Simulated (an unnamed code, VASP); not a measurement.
## AlCo in two plane-wave programs

Wanted: the spread between two codes on one cell, functional and k mesh. The cell is taken from a series of runs on this material, whose earlier steps may have relaxed, scaled, displaced or heated it; both programs get it as it stands.

Main program and level: unnamed code; plane waves, with VASP 6.6.1 beside it; PBEsol.

**1. Starting point**

The structure is tetragonal, space group P4/mmm (No. 123). Conventional cell: a = 2.839 Å, b = 2.839 Å, c = 2.766 Å, α = 90.00°, β = 90.00°, γ = 90.00°. Nearest to Al lie 8 Co at 2.44 Å. Nearest to Co lie 8 Al at 2.44 Å. Farther neighbours are not listed.

As a file:

```xyz
2
Lattice="2.8388 0.0000 0.0000 0.0000 2.8388 0.0000 0.0000 0.0000 2.7658" Properties=species:S:1:pos:R:3 pbc="T T T"
Al    0.0000    0.0000    0.0000
Co    1.4194    1.4194    1.3829
```

**2. VASP: zone-centre phonons, PBEsol**

Second derivatives magnify differences that forces hide, and they need a tight electronic threshold.

Lines of VASP's logs that name or quote its potential files are left out.

INCAR reads:

```
SYSTEM = AlCo
PREC = Accurate
ENCUT = 600
EDIFF = 1E-08
NELM = 120
ISMEAR = 1
SIGMA = 0.2
LREAL = .FALSE.
ALGO = Normal
GGA = PS
NBANDS = 12
LASPH = .TRUE.
LORBIT = 11
LWAVE = .FALSE.
LCHARG = .FALSE.
ISIF = 2
IBRION = 8
GGA_COMPAT = .FALSE.
KPAR = 2
```

POSCAR reads:

```
AlCo
1.0
    2.8387758297      0.0000000000      0.0000000000
    0.0000000000      2.8387758297      0.0000000000
    0.0000000000      0.0000000000      2.7657647489
Al Co
1 1
Direct
    0.0000000000      0.0000000000      0.0000000000
    0.5000000000      0.5000000000      0.5000000000
```

KPOINTS reads:

```
Automatic mesh
0
Gamma
16 16 16
0 0 0
```

The projector-augmented-wave data sets are Al and Co (PBE family, release 64).

Started as:

```bash
$ mpirun -np 2 vasp_std
```

Numbers of over 12 decimals in the logs are rounded to 6 here.

Log:

```text
[banner, memory and clock lines left out]
running    2 mpi-ranks, on    1 nodes
 distrk:  each k-point on    1 cores,    2 groups
 distr:  one band on    1 cores,    1 groups

 POSCAR found type information on POSCAR AlCo
 POSCAR found :  2 types and       2 ions
|                                                                             |
|               ----> ADVICE to this user running VASP <----                  |
|                                                                             |
|     You enforced a specific xc type in the INCAR file but a different       |
|     [... a line on the potential file left out ...]
|     I HOPE YOU KNOW WHAT YOU ARE DOING!                                     |
|                                                                             |

 LDA part: xc-table for (Slater+PW92), standard interpolation
 POSCAR, INCAR and KPOINTS ok, starting setup
 FFT: planning ... GRIDC
 FFT: planning ... GRID_SOFT
 FFT: planning ... GRID
 WAVECAR not read
 entering main loop
       N       E                     dE             d eps       ncg     rms          rms(c)
DAV:   1     0.397548377051E+02    0.39755E+02   -0.58752E+03  9824   0.120E+03
DAV:   2    -0.131972984569E+02   -0.52952E+02   -0.48568E+02 10036   0.192E+02
DAV:   3    -0.149693581476E+02   -0.17721E+01   -0.17543E+01 11752   0.415E+01
DAV:   4    -0.149968682280E+02   -0.27510E-01   -0.27501E-01 10948   0.463E+00
DAV:   5    -0.149977753162E+02   -0.90709E-03   -0.90706E-03 12080   0.929E-01    0.136E+01
DAV:   6    -0.177913868040E+02   -0.27936E+01   -0.66936E+01 10816   0.112E+02    0.178E+01
DAV:   7    -0.131210199652E+02    0.46704E+01   -0.31037E+01 10896   0.714E+01    0.196E+00
DAV:   8    -0.130879291518E+02    0.33091E-01   -0.20640E-01 10636   0.369E+00    0.117E+00
DAV:   9    -0.130734201594E+02    0.14509E-01   -0.22652E-02 13068   0.190E+00    0.312E-01
DAV:  10    -0.130729106537E+02    0.50951E-03   -0.45495E-04 11216   0.179E-01    0.145E-01
DAV:  11    -0.130728878787E+02    0.22775E-04   -0.23668E-05 11960   0.421E-02    0.919E-03
DAV:  12    -0.130728871384E+02    0.74031E-06   -0.24686E-06 12792   0.167E-02    0.553E-03
DAV:  13    -0.130728870948E+02    0.43595E-07   -0.15563E-07 11836   0.310E-03    0.112E-03
DAV:  14    -0.130728871327E+02   -0.37945E-07   -0.40644E-09  6668   0.603E-04    0.337E-04
DAV:  15    -0.130728871440E+02   -0.11348E-07   -0.71001E-10  5584   0.260E-04    0.171E-04
DAV:  16    -0.130728871432E+02    0.83071E-09   -0.30428E-10  5344   0.216E-04
   1 F= -.13072887E+02 E0= -.13072997E+02  d E =0.328199E-03
 Linear response reoptimize wavefunctions to high precision
DAV:   1    -0.130728871433E+02   -0.12619E-09   -0.55270E-11  5680   0.789E-05
DAV:   2    -0.130728871433E+02    0.45475E-12   -0.14539E-11  5284   0.388E-05
 Linear response DOF=           4
 Linear response progress:
  Degree of freedom:   1/  4
       N       E                     dE             d eps       ncg     rms          rms(c)
RMM:   1    -0.624199895179E-02   -0.62420E-02    0.19569E-03 39030   0.651E-01
RMM:   2    -0.591874980609E-02    0.32325E-03   -0.11243E-04 26207   0.234E-01    0.622E-02
RMM:   3    -0.590327717256E-02    0.15473E-04   -0.12748E-04 28358   0.872E-02    0.302E-02
RMM:   4    -0.598518696812E-02   -0.81910E-04   -0.48026E-05 28411   0.513E-02    0.607E-03
RMM:   5    -0.599231105458E-02   -0.71241E-05   -0.30906E-06 28980   0.128E-02    0.234E-03
RMM:   6    -0.599419745705E-02   -0.18864E-05   -0.19721E-07 27018   0.423E-03    0.136E-03
RMM:   7    -0.599434044726E-02   -0.14299E-06   -0.27300E-08 26318   0.239E-03    0.625E-04
RMM:   8    -0.599418858887E-02    0.15186E-06   -0.11346E-08 30905   0.701E-04    0.329E-04
RMM:   9    -0.599452281801E-02   -0.33423E-06   -0.12018E-09 31045   0.187E-04    0.121E-05
RMM:  10    -0.599448688328E-02    0.35935E-07    0.13692E-11 31507   0.543E-05    0.210E-05
RMM:  11    -0.599450520127E-02   -0.18318E-07   -0.39003E-11 30723   0.186E-05    0.341E-06
RMM:  12    -0.599450197097E-02    0.32303E-08    0.30813E-11 31098   0.870E-06    0.558E-07
 first order change of Fermi-energy   0.88578E-04
 force on displaced ion       1 direction 1 :  -8.166   0.000   0.000
 Linear response progress:
  Degree of freedom:   2/  4
       N       E                     dE             d eps       ncg     rms          rms(c)
RMM:   1    -0.574192041031E-02   -0.57419E-02    0.36974E-04 21387   0.604E-01
RMM:   2    -0.546600800100E-02    0.27591E-03   -0.14110E-04 14762   0.211E-01    0.571E-02
RMM:   3    -0.546080210090E-02    0.52059E-05   -0.95711E-05 15777   0.761E-02    0.288E-02
RMM:   4    -0.553772092662E-02   -0.76919E-04   -0.38681E-05 15727   0.463E-02    0.569E-03
RMM:   5    -0.554488450623E-02   -0.71636E-05   -0.22561E-06 16095   0.115E-02    0.223E-03
RMM:   6    -0.554694317042E-02   -0.20587E-05   -0.97118E-08 16212   0.266E-03    0.643E-04
RMM:   7    -0.554689023286E-02    0.52938E-07   -0.12236E-08 15403   0.114E-03    0.522E-04
RMM:   8    -0.554680784165E-02    0.82391E-07   -0.14779E-09 16833   0.413E-04    0.291E-04
RMM:   9    -0.554708731348E-02   -0.27947E-06    0.64444E-11 16994   0.121E-04    0.664E-06
RMM:  10    -0.554705819841E-02    0.29115E-07    0.14266E-11 17229   0.401E-05    0.163E-05
RMM:  11    -0.554707361253E-02   -0.15414E-07    0.29549E-11 17057   0.152E-05    0.136E-06
RMM:  12    -0.554706904156E-02    0.45710E-08    0.43595E-11 16888   0.750E-06    0.364E-07
 first order change of Fermi-energy   0.79509E-04
 force on displaced ion       1 direction 3 :   0.000  -0.000  -8.121
 Linear response progress:
  Degree of freedom:   3/  4
       N       E                     dE             d eps       ncg     rms          rms(c)
RMM:   1    -0.168090829621E+00   -0.16809E+00   -0.10503E-01 26049   0.259E+00
RMM:   2    -0.167734825741E+00    0.35600E-03   -0.26663E-03 26248   0.539E-01    0.168E-01
RMM:   3    -0.167672817559E+00    0.62008E-04   -0.17747E-04 27505   0.111E-01    0.100E-01
RMM:   4    -0.168054562461E+00   -0.38174E-03   -0.21518E-04 29284   0.111E-01    0.728E-03
RMM:   5    -0.168021023027E+00    0.33539E-04   -0.52310E-06 30165   0.235E-02    0.518E-03
RMM:   6    -0.168007384369E+00    0.13639E-04   -0.37078E-07 27160   0.713E-03    0.392E-03
RMM:   7    -0.167972965834E+00    0.34419E-04   -0.10951E-07 26073   0.452E-03    0.197E-04
RMM:   8    -0.167970263076E+00    0.27028E-05   -0.18457E-08 31461   0.127E-03    0.825E-05
RMM:   9    -0.167970336198E+00   -0.73122E-07   -0.20501E-09 31684   0.294E-04    0.339E-05
RMM:  10    -0.167970376833E+00   -0.40636E-07   -0.45950E-10 32320   0.863E-05    0.759E-06
RMM:  11    -0.167970409001E+00   -0.32168E-07   -0.55756E-10 32718   0.360E-05    0.318E-06
RMM:  12    -0.167970386354E+00    0.22647E-07   -0.52148E-10 32302   0.199E-05    0.523E-07
RMM:  13    -0.167970386097E+00    0.25737E-09   -0.51999E-10 26046   0.149E-05    0.253E-07
 first order change of Fermi-energy   0.13033E-02
 force on displaced ion       2 direction 1 :  -8.164   0.000   0.000
 Linear response progress:
  Degree of freedom:   4/  4
       N       E                     dE             d eps       ncg     rms          rms(c)
RMM:   1    -0.167182212117E+00   -0.16718E+00   -0.10341E-01 14508   0.259E+00
RMM:   2    -0.167069588633E+00    0.11262E-03   -0.27085E-03 14599   0.532E-01    0.170E-01
RMM:   3    -0.166942282214E+00    0.12731E-03   -0.17520E-04 15266   0.113E-01    0.102E-01
RMM:   4    -0.167275558575E+00   -0.33328E-03   -0.25458E-04 16099   0.122E-01    0.827E-03
RMM:   5    -0.167253662307E+00    0.21896E-04   -0.63611E-06 16561   0.269E-02    0.651E-03
RMM:   6    -0.167239734857E+00    0.13927E-04   -0.32353E-07 15195   0.624E-03    0.518E-03
RMM:   7    -0.167188496676E+00    0.51238E-04   -0.31542E-07 14972   0.630E-03    0.657E-04
RMM:   8    -0.167188327184E+00    0.16949E-06   -0.35819E-08 17133   0.163E-03    0.393E-04
RMM:   9    -0.167191811597E+00   -0.34844E-05   -0.11234E-08 16210   0.922E-04    0.132E-04
RMM:  10    -0.167190438045E+00    0.13736E-05   -0.19620E-09 17054   0.313E-04    0.273E-05
RMM:  11    -0.167190536492E+00   -0.98446E-07   -0.66372E-10 17877   0.810E-05    0.126E-05
RMM:  12    -0.167190641456E+00   -0.10496E-06   -0.68523E-10 17481   0.463E-05    0.325E-06
RMM:  13    -0.167190631679E+00    0.97761E-08   -0.63136E-10 17686   0.242E-05    0.111E-06
 first order change of Fermi-energy   0.25627E-02
 force on displaced ion       2 direction 3 :   0.000  -0.000  -8.124
 Linear response finished
```

Parts of OUTCAR (step 2):

```text
ion  position               nearest neighbor table
   1  0.000  0.000  0.000-   2 2.44   2 2.44   2 2.44   2 2.44   2 2.44   2 2.44   2 2.44   2 2.44

  LATTYP: Found a simple tetragonal cell.
 ALAT       =     2.8387758297
 C/A-ratio  =     0.9742807868

 Subroutine GETGRP returns: Found 16 space group operations
 (whereof 16 operations were pure point group operations)

The static configuration has the point symmetry D_4h.

 Found    405 irreducible k-points:

   k-points           NKPTS =    405   k-points in BZ     NKDIM =    405   number of bands    NBANDS=     12

   dimension x,y,z NGX =    24 NGY =   24 NGZ =   24
   dimension x,y,z NGXF=    48 NGYF=   48 NGZF=   48

   ENCUT  =  600.0 eV  44.10 Ry    6.64 a.u.   5.67  5.67  5.52*2*pi/ulx,y,z

   NELECT =      12.0000    total number of electrons

 k-points in reciprocal lattice and weights: Automatic mesh
   0.00000000  0.00000000  0.00000000       0.000
   0.06250000  0.00000000  0.00000000       0.001
   0.12500000  0.00000000  0.00000000       0.001
   0.18750000  0.00000000  0.00000000       0.001
   0.25000000  0.00000000  0.00000000       0.001
   0.31250000  0.00000000  0.00000000       0.001
   0.37500000  0.00000000  0.00000000       0.001
   0.43750000  0.00000000  0.00000000       0.001
   0.50000000  0.00000000  0.00000000       0.000
[...]
0.50000000  0.43750000  0.50000000       0.001
   0.50000000  0.50000000  0.50000000       0.000

 average (electrostatic) potential at core
       1 -68.3737       2 -77.1573

  Total        0.0131317      0.0131317      0.7611123      0.0000000     -0.0000000      0.0000000
  in kB        0.9439603      0.9439603     54.7119149      0.0000000     -0.0000000      0.0000000
  external PRESSURE =      18.8666119 kB  Pullay stress =       0.0000000 kB

  energy-cutoff  :      600.00
  volume of cell :       22.29
      direct lattice vectors                 reciprocal lattice vectors
     2.838775830  0.000000000  0.000000000     0.352264518  0.000000000  0.000000000
     0.000000000  2.838775830  0.000000000     0.000000000  0.352264518  0.000000000
     0.000000000  0.000000000  2.765764749     0.000000000  0.000000000  0.361563651

 POSITION                                       TOTAL-FORCE (eV/Angst)
 -----------------------------------------------------------------------------------
      0.00000      0.00000      0.00000         0.000000      0.000000      0.000000
      1.41939      1.41939      1.38288         0.000000      0.000000      0.000000
 -----------------------------------------------------------------------------------
    total drift:                                0.000000     -0.000000     -0.000000

 Eigenvectors and eigenvalues of the dynamical matrix
 ----------------------------------------------------

   1 f  =   10.383829 THz    65.243521 2PiTHz  346.367246 cm-1    42.944046 meV
             X         Y         Z           dx          dy          dz
      0.000000  0.000000  0.000000     0.000000    0.828261    0.000000
      1.419388  1.419388  1.382882     0.000000   -0.560342    0.000000

   2 f  =   10.383829 THz    65.243521 2PiTHz  346.367246 cm-1    42.944046 meV
             X         Y         Z           dx          dy          dz
      0.000000  0.000000  0.000000     0.828261    0.000000    0.000000
      1.419388  1.419388  1.382882    -0.560342    0.000000    0.000000

   3 f  =   10.356275 THz    65.070393 2PiTHz  345.448141 cm-1    42.830092 meV
             X         Y         Z           dx          dy          dz
      0.000000  0.000000  0.000000     0.000000    0.000000    0.828164
      1.419388  1.419388  1.382882     0.000000    0.000000   -0.560486

   4 f/i=    0.000710 THz     0.004462 2PiTHz    0.023685 cm-1     0.002937 meV
             X         Y         Z           dx          dy          dz
      0.000000  0.000000  0.000000    -0.560342    0.000000    0.000000
      1.419388  1.419388  1.382882    -0.828261    0.000000    0.000000

   5 f/i=    0.000710 THz     0.004462 2PiTHz    0.023685 cm-1     0.002937 meV
             X         Y         Z           dx          dy          dz
      0.000000  0.000000  0.000000     0.000000   -0.560342    0.000000
      1.419388  1.419388  1.382882     0.000000   -0.828261    0.000000

   6 f/i=    0.001097 THz     0.006890 2PiTHz    0.036579 cm-1     0.004535 meV
             X         Y         Z           dx          dy          dz
      0.000000  0.000000  0.000000     0.000000    0.000000   -0.560486
      1.419388  1.419388  1.382882     0.000000    0.000000   -0.828164

 ELASTIC MODULI CONTR FROM IONIC RELAXATION (kBar)
 Direction    XX          YY          ZZ          XY          YZ          ZX
 --------------------------------------------------------------------------------
 XX           0.0000      0.0000      0.0000      0.0000      0.0000      0.0000
 YY           0.0000      0.0000      0.0000      0.0000      0.0000      0.0000
 ZZ           0.0000      0.0000      0.0000      0.0000      0.0000      0.0000
 XY           0.0000      0.0000      0.0000      0.0000      0.0000      0.0000
 YZ           0.0000      0.0000      0.0000      0.0000      0.0000      0.0000
 ZX           0.0000      0.0000      0.0000      0.0000      0.0000      0.0000
 --------------------------------------------------------------------------------
```

This run has no spin polarisation, so a moment on Co, if there is one, isn't seen.

[end of part 1 of 2]

[Lines on the potential files, build, host, timing and source positions are cut from VASP's logs without a mark.]

[Logs are printed without paths, hosts, clocks, repeated set-up lines and the standing remarks that a program may print on its own settings, such as how far it seeks lower states.]

[Hosts, paths, dates, database ids (printed as entryN), source tags and the programs' standing remarks are cut or masked in the printed files.]

[VASP runs that did not converge can be left out without a line of their own.]
